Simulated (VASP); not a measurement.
GdTe2, 6 atoms in the cell. The structure is tetragonal, space group P4/nmm (No. 129). The conventional cell has a = 4.461 Å, b = 4.461 Å, c = 8.974 Å, α = 90.00°, β = 90.00°, γ = 90.00°. Gd (site symmetry 4mm) is surrounded by 9 Te at 3.20 to 3.31 Å. Te (site symmetry -4m2) has 4 Te at 3.15 Å and 4 Gd at 3.31 Å as nearest neighbours. Around Te (site symmetry 4mm) lie 5 Gd at 3.20 to 3.28 Å. The cell comes from a database or a generator and needn't be the stable form of this composition.

```yaml
Program: VASP 6.6.1
Task: single point
Functional: PBE
Potentials_or_basis: VASP PAW PBE potentials, release 64 (Gd, Te)
Cutoff: 520 eV
k_mesh: 4 × 4 × 2
Occupations: gaussian, width 0.1 eV
Spin: collinear spin, typed start
Starting_moments: "[7.0, 7.0, 0.0, 0.0, 0.0, 0.0] μB"
Dipole_correction: no
Further_INCAR_settings: ALGO = Normal; EDIFF = 1e-07; NBANDS = 43
```

Potentials or basis: VASP PAW PBE potentials, release 64 (Gd, Te).

Run with:

```sh
$ cat potpaw_PBE.64/Gd/POTCAR potpaw_PBE.64/Te/POTCAR > POTCAR
$ mpirun -np 1 vasp_std > vasp.out
```

Hardware: 1 thread of Intel(R) Xeon(R) Platinum 8559C (Emerald Rapids) (shared host).

Question: How long does it take, and how much memory?

Answer: It took 20 min on 1 thread of Intel(R) Xeon(R) Platinum 8559C (Emerald Rapids), on a shared host, peak memory 0.48 GiB. Counts: scf iterations 112, k points 12.
